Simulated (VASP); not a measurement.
## CaGa2: equation of state with PBE

The system is CaGa2.

```xyz
3
Lattice="4.2389 0.0000 0.0000 -2.1194 3.6710 0.0000 0.0000 0.0000 4.4164" Properties=species:S:1:pos:R:3 pbc="T T T"
Ga    2.1194    1.2237    2.2082
Ga    0.0000    2.4473    2.2082
Ca    0.0000    0.0000    0.0000
```

The cell comes from a database or a generator and needn't be the stable form of this composition.

```yaml
Program: VASP 6.6.1
Task: equation of state
Functional: PBE
Potentials_or_basis: VASP PAW PBE potentials, release 64 (Ga_d, Ca_sv)
Cutoff: 520 eV
k_mesh: 7 × 7 × 6
Occupations: fermi-dirac, width 0.05 eV
Spin: no spin polarisation
Further_INCAR_settings: ALGO = Normal; EDIFF = 1e-07; NBANDS = 25
```

```yaml
Equilibrium_volume: 23.58 Å³/atom
Bulk_modulus_at_fixed_shape_and_positions: 49 GPa
Pressure_derivative_of_the_bulk_modulus: 4.4
```

Energy against volume, from the lowest point:
| volume (Å³/atom) | energy (meV/atom) |
| --- | --- |
| 21.533 | 31.85 |
| 21.991 | 18.37 |
| 22.449 | 8.82 |
| 22.907 | 2.82 |
| 23.366 | 0.00 |
| 23.824 | 0.05 |
| 24.282 | 2.67 |

All runs of the series together: 7.6 min on 1 thread of Intel(R) Xeon(R) Platinum 8375C CPU @ 2.90GHz (Ice Lake), with other jobs on the host.

Caveat: the cell was scaled at fixed shape and fractional positions, which overstates the stiffness of a crystal with free parameters, most of all of layers and chains.
